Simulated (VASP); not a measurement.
# Li8SiO6 (P6_3cm) in VASP: single point with PBEsol

Aim: the single point of Li8SiO6 with PBEsol.

Everything below comes from runs of VASP 6.6.1. Logs are shortened: lines on timing, memory, paths and dates and some standing lists are left out, and cuts for length are marked.

### Step 1. Starting point

It takes space group P6_3cm (No. 185, hexagonal). The conventional cell has a = 5.393 Å, b = 5.393 Å, c = 10.600 Å, α = 90.00°, β = 90.00°, γ = 120.00°. Around Li (site symmetry m) lie 4 O at 1.94 to 2.05 Å and 1 Li at 2.19 Å. Around Li (site symmetry 3) lie 4 O at 1.97 to 2.03 Å. Around Li (site symmetry m) lie 4 O at 1.92 to 2.15 Å and 1 Li at 2.19 Å. Si (site symmetry 3m) is surrounded by 4 O at 1.64 to 1.67 Å. Around O (site symmetry m) lie 1 Si at 1.64 Å. O (site symmetry 3m) is surrounded by 1 Si at 1.67 Å. O (site symmetry 3) is surrounded by 7 Li at 1.92 to 2.03 Å.

The cell comes from a database or a generator and needn't be the stable form of this composition.

### Step 2. Single point, PBEsol

Contents of INCAR:

```
SYSTEM = Li8SiO6
PREC = Accurate ; ENCUT = 520
EDIFF = 1E-7 ; ISMEAR = -1
SIGMA = 0.01 ; LREAL = Auto
LASPH = .TRUE. ; NELM = 100
ALGO = Normal ; ISIF = 2
LWAVE = .FALSE. ; LCHARG = .FALSE.
GGA = PS ; NBANDS = 85
```

Contents of KPOINTS:

```
Automatic mesh
0
G
  6 6 3
  0 0 0
```

Contents of POSCAR:

```
Li8SiO6
1.0
    5.3925805435      0.0000000290      0.0000000000
   -2.6962902968      4.6701117281      0.0000000000
    0.0000000000      0.0000000000     10.6003657417
Li Si O
16 2 12
Direct
    0.3078862185      0.3078862185      0.7701742356
    0.0000000000      0.3078862185      0.2701742356
    0.6666666667      0.3333333333      0.9116011863
    0.3333333333      0.6666666667      0.4116011863
    0.6666666667      0.3333333333      0.4116011863
    0.3333333333      0.6666666667      0.9116011863
    0.0000000000      0.6053455580      0.1290368422
    0.3946544420      0.0000000000      0.6290368422
    0.6053455580      0.6053455580      0.6290368422
    0.3946544420      0.3946544420      0.1290368422
    0.6053455580      0.0000000000      0.1290368422
    0.0000000000      0.3946544420      0.6290368422
    0.0000000000      0.6921137815      0.7701742356
    0.6921137815      0.0000000000      0.7701742356
    0.6921137815      0.6921137815      0.2701742356
    0.3078862185      0.0000000000      0.2701742356
    0.0000000000      0.0000000000      0.9995541095
    0.0000000000      0.0000000000      0.4995541095
    0.2899855628      0.2899855628      0.9529332607
    0.7100144372      0.0000000000      0.9529332607
    0.0000000000      0.0000000000      0.6575147601
    0.0000000000      0.0000000000      0.1575147601
    0.6666666667      0.3333333333      0.7198003312
    0.3333333333      0.6666666667      0.2198003312
    0.6666666667      0.3333333333      0.2198003312
    0.0000000000      0.2899855628      0.4529332607
    0.0000000000      0.7100144372      0.9529332607
    0.2899855628      0.0000000000      0.4529332607
    0.7100144372      0.7100144372      0.4529332607
    0.3333333333      0.6666666667      0.7198003312
```

Potentials or basis: VASP PAW PBE potentials, release 64 (Li_sv, Si, O).

Launch:

```bash
> cat potpaw_PBE.64/Li_sv/POTCAR potpaw_PBE.64/Si/POTCAR potpaw_PBE.64/O/POTCAR > POTCAR
> mpirun -np 1 vasp_std > vasp.out
```

OUTCAR:

```text
SYSTEM = Li8SiO6
   PREC = Accurate
   ENCUT = 520
   EDIFF = 1E-7
   ISMEAR = -1
   LREAL = Auto
   LASPH = .TRUE.
   NELM = 100
   ISIF = 2
   GGA = PS

 ion  position               nearest neighbor table
   1  0.308  0.308  0.770-  19 1.94  30 1.94  23 1.94  21 2.05   9 2.19   6 2.40   3 2.40   8 2.45
                            12 2.45
   2  0.000  0.308  0.270-  26 1.94  25 1.94  24 1.94  22 2.05   7 2.19   5 2.40   4 2.40  10 2.45
                            11 2.45
   3  0.667  0.333  0.912-  20 1.97  27 1.97  19 1.97  23 2.03  14 2.40  13 2.40   1 2.40
   4  0.333  0.667  0.412-  28 1.97  26 1.97  29 1.97  24 2.03  16 2.40   2 2.40  15 2.40
   5  0.667  0.333  0.412-  26 1.97  28 1.97  29 1.97  25 2.03   2 2.40  16 2.40  15 2.40
   6  0.333  0.667  0.912-  27 1.97  20 1.97  19 1.97  30 2.03  13 2.40  14 2.40   1 2.40
   7  0.000  0.605  0.129-  24 1.92  25 1.92  27 1.95  22 2.15   2 2.19  15 2.45  16 2.45  17 2.53
[... 19 lines left out ...]
  17  0.000  0.000  1.000-  27 1.64  20 1.64  19 1.64  22 1.67   7 2.53  11 2.53  10 2.53
  18  0.000  0.000  0.500-  26 1.64  28 1.64  29 1.64  21 1.67  12 2.53   8 2.53   9 2.53
  19  0.290  0.290  0.953-  17 1.64   1 1.94  10 1.95   6 1.97   3 1.97
  20  0.710  0.000  0.953-  17 1.64  14 1.94  11 1.95   3 1.97   6 1.97
  21  0.000  0.000  0.658-  18 1.67  13 2.05  14 2.05   1 2.05  12 2.15   8 2.15   9 2.15
  22  0.000  0.000  0.158-  17 1.67   2 2.05  16 2.05  15 2.05   7 2.15  11 2.15  10 2.15
  23  0.667  0.333  0.720-  12 1.92   8 1.92   9 1.92  14 1.94  13 1.94   1 1.94   3 2.03
  24  0.333  0.667  0.220-   7 1.92  11 1.92  10 1.92  16 1.94   2 1.94  15 1.94   4 2.03
  25  0.667  0.333  0.220-  11 1.92   7 1.92  10 1.92   2 1.94  16 1.94  15 1.94   5 2.03
  26  0.000  0.290  0.453-  18 1.64   2 1.94  12 1.95   5 1.97   4 1.97
  27  0.000  0.710  0.953-  17 1.64  13 1.94   7 1.95   6 1.97   3 1.97
  28  0.290  0.000  0.453-  18 1.64  16 1.94   8 1.95   4 1.97   5 1.97
  29  0.710  0.710  0.453-  18 1.64  15 1.94   9 1.95   5 1.97   4 1.97
  30  0.333  0.667  0.720-   8 1.92  12 1.92   9 1.92  13 1.94  14 1.94   1 1.94   6 2.03

  LATTYP: Found a hexagonal cell.
 ALAT       =     5.3925805435
 C/A-ratio  =     1.9657315558

  Lattice vectors:

 A1 = (   5.3925805435,   0.0000000290,   0.0000000000)
 A2 = (  -2.6962902968,   4.6701117281,   0.0000000000)
 A3 = (   0.0000000000,   0.0000000000,  10.6003657417)

Analysis of symmetry for initial positions (statically):
=====================================================================
 Subroutine PRICEL returns:
 Original cell was already a primitive cell.

 Routine SETGRP: Setting up the symmetry group for a
 hexagonal supercell.

 Subroutine GETGRP returns: Found 12 space group operations
 (whereof  6 operations were pure point group operations)
 out of a pool of 24 trial point group operations.

The static configuration has the point symmetry C_3v.
 The point group associated with its full space group is C_6v.

Analysis of symmetry for dynamics (positions and initial velocities):
=====================================================================
 Subroutine PRICEL returns:
 Original cell was already a primitive cell.

 Routine SETGRP: Setting up the symmetry group for a
 hexagonal supercell.

 Subroutine GETGRP returns: Found 12 space group operations
 (whereof  6 operations were pure point group operations)
 out of a pool of 24 trial point group operations.

The dynamic configuration has the point symmetry C_3v.
 The point group associated with its full space group is C_6v.

 Subroutine INISYM returns: Found 12 space group operations
 (whereof  6 operations are pure point group operations),
 and found     1 'primitive' translations

----------------------------------------------------------------------------------------

                                     Primitive cell

  volume of cell :     266.9591

  direct lattice vectors                    reciprocal lattice vectors
     5.392580544  0.000000029  0.000000000     0.185439974  0.107063820  0.000000000
    -2.696290297  4.670111728  0.000000000    -0.000000001  0.214127639  0.000000000
     0.000000000  0.000000000 10.600365742     0.000000000  0.000000000  0.094336368

  length of vectors
     5.392580544  5.392580543 10.600365742     0.214127639  0.214127639  0.094336368

  position of ions in fractional coordinates (direct lattice)
     0.307886219  0.307886219  0.770174236
     0.000000000  0.307886219  0.270174236
     0.666666667  0.333333333  0.911601186
[... 72 lines left out ...]
     0.030906662  0.017843970  0.000000000     0.166666667  0.000000000  0.000000000
    -0.000000000  0.035687940  0.000000000     0.000000000  0.166666667  0.000000000
     0.000000000  0.000000000  0.031445456     0.000000000  0.000000000  0.333333333

  Length of vectors
     0.035687940  0.035687940  0.031445456

  Shift w.r.t. Gamma in fractional coordinates (k-lattice)
     0.000000000  0.000000000  0.000000000

 Subroutine IBZKPT returns following result:
 ===========================================

 Found     14 irreducible k-points:

 Following reciprocal coordinates:
            Coordinates               Weight
  0.000000  0.000000  0.000000      1.000000
  0.166667 -0.000000  0.000000      6.000000
  0.333333 -0.000000  0.000000      6.000000
  0.500000 -0.000000  0.000000      3.000000
  0.166667  0.166667  0.000000      6.000000
  0.333333  0.166667  0.000000     12.000000
  0.333333  0.333333  0.000000      2.000000
  0.000000  0.000000  0.333333      2.000000
  0.166667 -0.000000  0.333333     12.000000
  0.333333 -0.000000  0.333333     12.000000
  0.500000 -0.000000  0.333333      6.000000
  0.166667  0.166667  0.333333     12.000000
  0.333333  0.166667  0.333333     24.000000
  0.333333  0.333333  0.333333      4.000000
   k-points           NKPTS =     14   k-points in BZ     NKDIM =     14   number of bands    NBANDS=     85
   number of dos      NEDOS =    301   number of ions     NIONS =     30
   total plane-waves  NPLWV = 128000
   dimension x,y,z NGX =    40 NGY =   40 NGZ =   80
   dimension x,y,z NGXF=    80 NGYF=   80 NGZF=  160
   ions per type =              16   2  12
   NGX,Y,Z   is equivalent  to a cutoff of  12.33, 12.33, 12.55 a.u.
   NGXF,Y,Z  is equivalent  to a cutoff of  24.66, 24.66, 25.09 a.u.
 SYSTEM =  Li8SiO6
   PREC   = accura    normal or accurate (medium, high low for compatibility)
   ISTART =      0    job   : 0-new  1-cont  2-samecut
   ICHARG =      2    charge: 1-file 2-atom 10-const
   ISPIN  =      1    spin polarized calculation?
   LNONCOLLINEAR =      F non collinear calculations
   LSORBIT =      F    spin-orbit coupling
   LASPH  =      T    aspherical Exc in radial PAW
   ENCUT  =  520.0 eV  38.22 Ry    6.18 a.u.  10.03 10.03 19.71*2*pi/ulx,y,z
   NELM   =    100;   NELMIN=  2; NELMDL= -5     # of ELM steps
   EDIFF  = 0.1E-06   stopping-criterion for ELM
   LREAL  =      T    real-space projection
   EDIFFG = 0.1E-05   stopping-criterion for IOM
   NSW    =      0    number of steps for IOM
   IBRION =     -1    ionic relax: 0-MD 1-quasi-New 2-CG
   NFREE  =      0    steps in history (QN), initial steepest desc. (CG)
   ISIF   =      2    stress and relaxation
   ISYM   =      2    0-nonsym 1-usesym 2-fastsym
   POTIM  = 0.5000    time-step for ionic-motion
   TEBEG  =    0.0;   TEEND  =   0.0 temperature during run
   PSTRESS=    0.0 pullay stress
   NELECT =     128.0000    total number of electrons
   NUPDOWN=      -1.0000    fix difference up-down
   EMIN   =  10.00;   EMAX   =-10.00  energy-range for DOS
   EFERMI =   0.00;   METHOD = LEGACY
   ISMEAR =    -1;   SIGMA  =   0.01  broadening in eV -4-tet -1-fermi 0-gaus
   EFERMI_NEDOS =   21; number of points for ismear=-14 and -15
   IALGO  =     38    algorithm
   IMIX   =      4    mixing-type and parameters
     AMIX     =   0.40;   BMIX     =  1.00
     AMIX_MAG =   1.60;   BMIX_MAG =  1.00
  volume/ion in A,a.u.               =       8.90        60.05
  Fermi-wavevector in a.u.,A,eV,Ry     =   1.281337  2.421375 22.338365  1.641823
  Thomas-Fermi vector in A             =   2.413712
   LORBIT       =      0    0 simple, 1 ext, 2 COOP (PROOUT), +10 PAW based schemes
   GGA     = PS    functional components
   LHFCALC =     F    Hartree Fock is set to
   AEXX    =    0.0000 exact exchange contribution
   IVDW    =     0    specifies the selected vdW correction
   LEPSILON=     F    determine dielectric tensor
   LRPA    =     F    only Hartree local field effects (RPA)
 non-spin polarized calculation
  energy-cutoff  :      520.00
  volume of cell :      266.96
 maximum number of plane-waves:      7212
   NGX = 21   NGY = 21   NGZ = 39

 number of electron     127.9999996 magnetization

 Free energy of the ion-electron system (eV)
  ---------------------------------------------------
  ext. energy  EPLUGINS =         0.00000000
  ---------------------------------------------------
  free energy    TOTEN  =      -171.41026621 eV

  energy without entropy =     -171.41026621  energy(sigma->0) =     -171.41026621

 E-fermi :   2.0274     XC(G=0):  -9.9097

 val. band max:        1.7796835034   @ k =   0.0000   0.0000   0.0000
 cond. band min:       6.3850666944   @ k =   0.0000   0.0000   0.0000
 fundamental gap:      4.6053831910
 Fermi energy:         2.0273615049

 k-point     1 :       0.0000    0.0000    0.0000
  band No.  band energies     occupation
      1     -40.4255      2.00000
      2     -40.4190      2.00000
      3     -40.3902      2.00000
      4     -40.3902      2.00000
      5     -40.3051      2.00000
      6     -40.2946      2.00000
[... 1095 lines left out ...]
     75       9.9737      0.00000
     76       9.9737      0.00000
 [bands above 76 left out]

------------------------ aborting loop because EDIFF is reached ----------------------------------------

  FORCE on cell =-STRESS in cart. coord.  units (eV):
  Direction    XX          YY          ZZ          XY          YZ          ZX
  --------------------------------------------------------------------------------------
  -------------------------------------------------------------------------------------
  Total        0.7833274      0.7833274      0.8055351      0.0000000      0.0000000     -0.0000000
  in kB        4.7012045      4.7012045      4.8344860      0.0000000      0.0000000     -0.0000000
  external PRESSURE =       4.7456317 kB  Pullay stress =       0.0000000 kB

 VOLUME and BASIS-vectors are now :
 -----------------------------------------------------------------------------
  energy-cutoff  :      520.00
  volume of cell :      266.96
      direct lattice vectors                 reciprocal lattice vectors
     5.392580544  0.000000029  0.000000000     0.185439974  0.107063820  0.000000000
    -2.696290297  4.670111728  0.000000000    -0.000000001  0.214127639  0.000000000
     0.000000000  0.000000000 10.600365742     0.000000000  0.000000000  0.094336368

 POSITION                                       TOTAL-FORCE (eV/Angst)
 -----------------------------------------------------------------------------------
      0.83015      1.43786      8.16413        -0.011479     -0.019882      0.005189
     -0.83015      1.43786      2.86395         0.011479     -0.019882      0.005189
      2.69629      1.55670      9.66331         0.000000     -0.000000      0.004653
     -0.00000      3.11341      4.36312         0.000000     -0.000000      0.004653
      2.69629      1.55670      4.36312         0.000000     -0.000000      0.004653
     -0.00000      3.11341      9.66331         0.000000     -0.000000      0.004653
[... 22 lines left out ...]
      1.91441      3.31585      4.80126        -0.033840     -0.058612     -0.019124
     -0.00000      3.11341      7.63015         0.000000     -0.000000      0.010043
 -----------------------------------------------------------------------------------
    total drift:                                0.000001      0.000002     -0.028051

  FREE ENERGIE OF THE ION-ELECTRON SYSTEM (eV)
  ---------------------------------------------------
  free  energy   TOTEN  =      -171.4102662147 eV

  energy  without entropy=     -171.4102662147  energy(sigma->0) =     -171.41026621
```

It took 7.7 min on 1 thread of Intel Xeon Platinum 8488C (Sapphire Rapids), shared host; peak memory 0.48 GiB.

What came out:

```yaml
Free_energy: -171.4103 eV
Largest_force: 0.070 eV/Å
Band_gap_on_the_k_mesh: 4.61 eV, direct
```

Forces on the atoms (eV/Å):
```
Li  -0.011 -0.020  0.005
Li   0.011 -0.020  0.005
Li   0.000  0.000  0.005
Li   0.000  0.000  0.005
Li   0.000  0.000  0.005
Li   0.000  0.000  0.005
Li  -0.002  0.003 -0.016
Li  -0.004  0.000 -0.016
Li   0.002  0.003 -0.016
Li  -0.002 -0.003 -0.016
Li   0.004  0.000 -0.016
Li   0.002 -0.003 -0.016
Li  -0.011  0.020  0.005
Li   0.023  0.000  0.005
Li   0.011  0.020  0.005
Li  -0.023  0.000  0.005
Si   0.000  0.000  0.008
Si   0.000  0.000  0.008
O    0.034  0.059 -0.019
O   -0.068  0.000 -0.019
O    0.000  0.000  0.052
O    0.000  0.000  0.052
O    0.000  0.000  0.010
O    0.000  0.000  0.010
O    0.000  0.000  0.010
O   -0.034  0.059 -0.019
O    0.034 -0.059 -0.019
O    0.068  0.000 -0.019
O   -0.034 -0.059 -0.019
O    0.000  0.000  0.010
```

Caveat: the cutoff is under 1.25 times the usual one of these potentials, so pressure, stress and relaxed cells hold a basis-set (Pulay) error; the PAW data sets were made with another functional, which shifts forces and pressure a little; an odd mesh through Γ misses points on the zone boundary, where band edges often lie.
